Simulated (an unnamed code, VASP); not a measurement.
# Cross-check of CaF2 (Fluorite) between VASP and the unnamed code, part 2 of 2

One calculation is typed for both programs; each brings its own data sets and cutoff. How far apart do they land?

VASP 6.6.1 and the unnamed code.

So far. Step 4 (Comparison): The walks stopped with 0.01 GPa left in the unnamed code and 0.06 GPa in VASP; each walk ends within a tolerance, so the volume difference is uncertain by about these residues over the bulk modulus, most in soft cells.

## (5) VASP: relaxation of cell and atoms, PBE with D3(BJ)

Level of this step: PBE with D3(BJ); plane waves and PAW (Ca_sv, F) (VASP).

The relaxed volume is the usual yardstick between codes: its relative difference is about their pressure difference at one cell divided by the bulk modulus.

The input, INCAR:

```
SYSTEM = CaF2
PREC = Accurate
ENCUT = 560
EDIFF = 1E-06
NELM = 100
ISMEAR = -1
SIGMA = 0.05
LREAL = .FALSE.
ALGO = Normal
GGA = PE
IVDW = 12
NBANDS = 18
LORBIT = 11
LWAVE = .FALSE.
LCHARG = .FALSE.
KPAR = 4
IBRION = 2
NSW = 60
ISIF = 3
EDIFFG = -0.01
```

The input, POSCAR:

```
CaF2
1.0
    0.0000000000      2.7310000000      2.7310000000
    2.7310000000      0.0000000000      2.7310000000
    2.7310000000      2.7310000000      0.0000000000
Ca F
1 2
Direct
    0.0000000000      0.0000000000      0.0000000000
    0.2500000000      0.2500000000      0.2500000000
    0.7500000000      0.7500000000      0.7500000000
```

The input, KPOINTS:

```
Automatic mesh
0
Gamma
8 8 8
0 0 0
```

The projector-augmented-wave data sets are Ca_sv and F (PBE family, release 64).

On the command line:

```bash
$ mpirun -np 4 vasp_std
```

Numbers of over 12 decimals in the logs are rounded to 6 here.

Output:

```text
[banner, memory and clock lines left out]
running    4 mpi-ranks, on    1 nodes
[...]
LDA part: xc-table for (Slater+PW92), standard interpolation
 POSCAR, INCAR and KPOINTS ok, starting setup
[...]
entering main loop
       N       E                     dE             d eps       ncg     rms          rms(c)
DAV:   1     0.231180090400E+03    0.23118E+03   -0.14151E+04  1044   0.143E+03
DAV:   2    -0.749933009150E+01   -0.23868E+03   -0.23057E+03  1292   0.374E+02
DAV:   3    -0.182391549710E+02   -0.10740E+02   -0.10717E+02  1146   0.868E+01
DAV:   4    -0.186299787564E+02   -0.39082E+00   -0.39043E+00  1684   0.125E+01
[...]
DAV:  11    -0.173302676203E+02   -0.22875E-04   -0.58677E-05  1404   0.655E-02    0.111E-02
DAV:  12    -0.173302735304E+02   -0.59101E-05   -0.14966E-05  1300   0.363E-02    0.414E-03
DAV:  13    -0.173302733811E+02    0.14936E-06   -0.44087E-06  1310   0.175E-02
   1 F= -.17799911E+02 E0= -.17799911E+02  d E =-.177999E+02
[...]
DAV:   5    -0.173348744550E+02   -0.29319E-05   -0.21355E-05  1170   0.440E-02    0.353E-02
DAV:   6    -0.173348985069E+02   -0.24052E-04   -0.25627E-05  1772   0.283E-02    0.242E-02
DAV:   7    -0.173349026988E+02   -0.41919E-05   -0.26381E-05  1572   0.488E-02    0.117E-02
DAV:   8    -0.173349024716E+02    0.22716E-06   -0.21276E-06  1112   0.137E-02
   2 F= -.17800483E+02 E0= -.17800483E+02  d E =-.572459E-03
 trial-energy change:   -0.000572  1 .order   -0.000596   -0.001532    0.000340
 step:   0.8067(harm=  0.8184)  dis= 0.00000  next Energy=   -17.800516 (dE=-0.605E-03)
[...]
N       E                     dE             d eps       ncg     rms          rms(c)
DAV:   1    -0.173347389969E+02    0.16370E-03   -0.13429E-02  1208   0.110E+00    0.189E-01
DAV:   2    -0.173341905976E+02    0.54840E-03   -0.24062E-03  1128   0.378E-01    0.496E-02
DAV:   3    -0.173341349976E+02    0.55600E-04   -0.10183E-04  1536   0.116E-01    0.204E-02
DAV:   4    -0.173341274990E+02    0.74987E-05   -0.50376E-05  1620   0.536E-02    0.637E-03
DAV:   5    -0.173341279797E+02   -0.48077E-06   -0.69250E-07   768   0.843E-03
   3 F= -.17800489E+02 E0= -.17800489E+02  d E =-.578352E-03
[...]
reached required accuracy - stopping structural energy minimisation
```

Hardware: 4 MPI ranks of AMD EPYC 9R45 (Zen 5), shared host.

From OUTCAR (step 5):

```text
 Edisp (eV)   -0.46558

 Edisp (eV)   -0.46636

  Total       0.00356     0.00356     0.00356     0.00000     0.00000     0.00000
  in kB       0.13902     0.13902     0.13902     0.00000     0.00000     0.00000
  external pressure =        0.14 kB  Pullay stress =        0.00 kB

 POSITION                                       TOTAL-FORCE (eV/Angst)
 -----------------------------------------------------------------------------------
      0.00000      0.00000      0.00000        -0.000000     -0.000000      0.000000
      1.36866      1.36866      1.36866        -0.000000     -0.000000     -0.000000
      4.10597      4.10597      4.10597         0.000000      0.000000      0.000000
 -----------------------------------------------------------------------------------
    total drift:                                0.000000     -0.000000      0.000000

  FREE ENERGIE OF THE ION-ELECTRON SYSTEM (eV)
  ---------------------------------------------------
  free  energy   TOTEN  =       -17.8004891230 eV

  energy  without entropy=      -17.8004891230  energy(sigma->0) =      -17.80048912

[... 2 parts as in an earlier step ...]

[... 2 further parts left out ...]
[key lines of the parts left out:]
E-fermi :   0.1763
```

## (6) the unnamed code: relaxation of cell and atoms, PBE with D3(BJ)

The same cell, functional, mesh and smearing now go to the unnamed code, which takes its cutoff from its data sets.

The input, input.yaml:

```yaml
crystal:
  lattice:
    - [0.0, 2.731, 2.731]
    - [2.731, 0.0, 2.731]
    - [2.731, 2.731, 0.0]
  atoms:
    - { symbol: Ca, position: [0.0, 0.0, 0.0] }
    - { symbol: F, position: [0.25, 0.25, 0.25] }
    - { symbol: F, position: [0.75, 0.75, 0.75] }
hamiltonian:
  xc: pbe
  pseudopotentials: { kind: paw }
  dispersion: d3bj
kpoints:
  mp_grid: { grid: [8, 8, 8] }
scf:
  occupations: { method: fermi_dirac, width: 0.05 }
relax:
  f_tol: 0.01
  max_steps: 60
  cell: { stress_tol: 0.05 }
output:
  forces: true
  stress: true
```

On the command line:

```bash
$ dft run input.yaml --threads 4 --pin off --max-ram 9216MiB --backend cpu --events-out ev --progress --plain --runs-dir out
```

Output:

```text
[...]
Crystal: 3 atoms, lattice volume = 40.738 Å³
Basis set: ecut = 420 eV, 821 PW (Γ), exchange–correlation on 54×54×54 points (8 copies of the dense FFT grid, shifted against one another)
Bands: 16, of which v1, the nominal top of the filled ones, is band 12 counted from 1 (11 counted from 0)
Symmetry: 48 space group operations
[...]
k-points: 29 of 512
[...]
-0.000000      -0.000000       0.005320
  P = ⅓ Tr σ = 0.0053 GPa (0.053 kbar)
--- Relaxed structure (3 steps of the walk, 3 accepted, 2 SCFs on fresh bases) ---
[...]
cell:  # Å, volume = 40.9013 Å³
    - [0, 2.734654, 2.734654]
    - [2.734654, 0, 2.734654]
    - [2.734654, 2.734654, 0]
  atoms:
    - { symbol: Ca, position: [0, 0, 0] }
    - { symbol: F, position: [0.25, 0.25, 0.25] }
    - { symbol: F, position: [0.750000, 0.750000, 0.750000] }
[key lines of the parts left out:]
SCF converged after 6 iterations
Free energy (F): -3440.273340 eV
Fermi energy:    6.997134 eV
```

Wall time 2.6 s (4 threads of Intel Xeon Platinum 8488C (Sapphire Rapids), shared host); peak memory 0.34 GiB; 5.2 s of CPU time.

## (7) Differences

What differs besides the data sets and the points named for the pairs above, as far as they apply: the cutoff is 420 eV in the unnamed code and 560 eV in VASP; VASP leaves aspherical gradient terms in its spheres out (LASPH is not set), the unnamed code keeps them. Total energies have different zeros and are not compared.

Both answers:

```
                                         quantity  unnamed  VASP  difference
                                      volume (Å³)   40.90  41.02     -0.29 %
edge a after relaxation, in the typed setting (Å)   3.867  3.871     -0.10 %
```

The walks stopped with 0.01 GPa left in the unnamed code and 0.01 GPa in VASP; each walk ends within a tolerance, so the volume difference is uncertain by about these residues over the bulk modulus, most in soft cells.

## (8) Summary of results

```json
{
  "difference in volume (relaxation of cell and atoms, r2SCAN)": "-0.59 %",
  "difference in volume (relaxation of cell and atoms, PBE with D3(BJ))": "-0.29 %"
}
```

The difference in volume is -0.59 % (relaxation of cell and atoms, r2SCAN), within the 1.2 % picked in this series as the mark of a large difference, as far as the stopping tolerances let one tell. How closely two codes agree says nothing of how well the functional describes the real material.

[Lines on the potential files, build, host, timing and source positions are cut from VASP's logs without a mark.]

[Logs are printed without paths, hosts, clocks, repeated set-up lines and the standing remarks that a program may print on its own settings, such as how far it seeks lower states.]

[Hosts, paths, dates, database ids (printed as entryN), source tags and the programs' standing remarks are cut or masked in the printed files.]
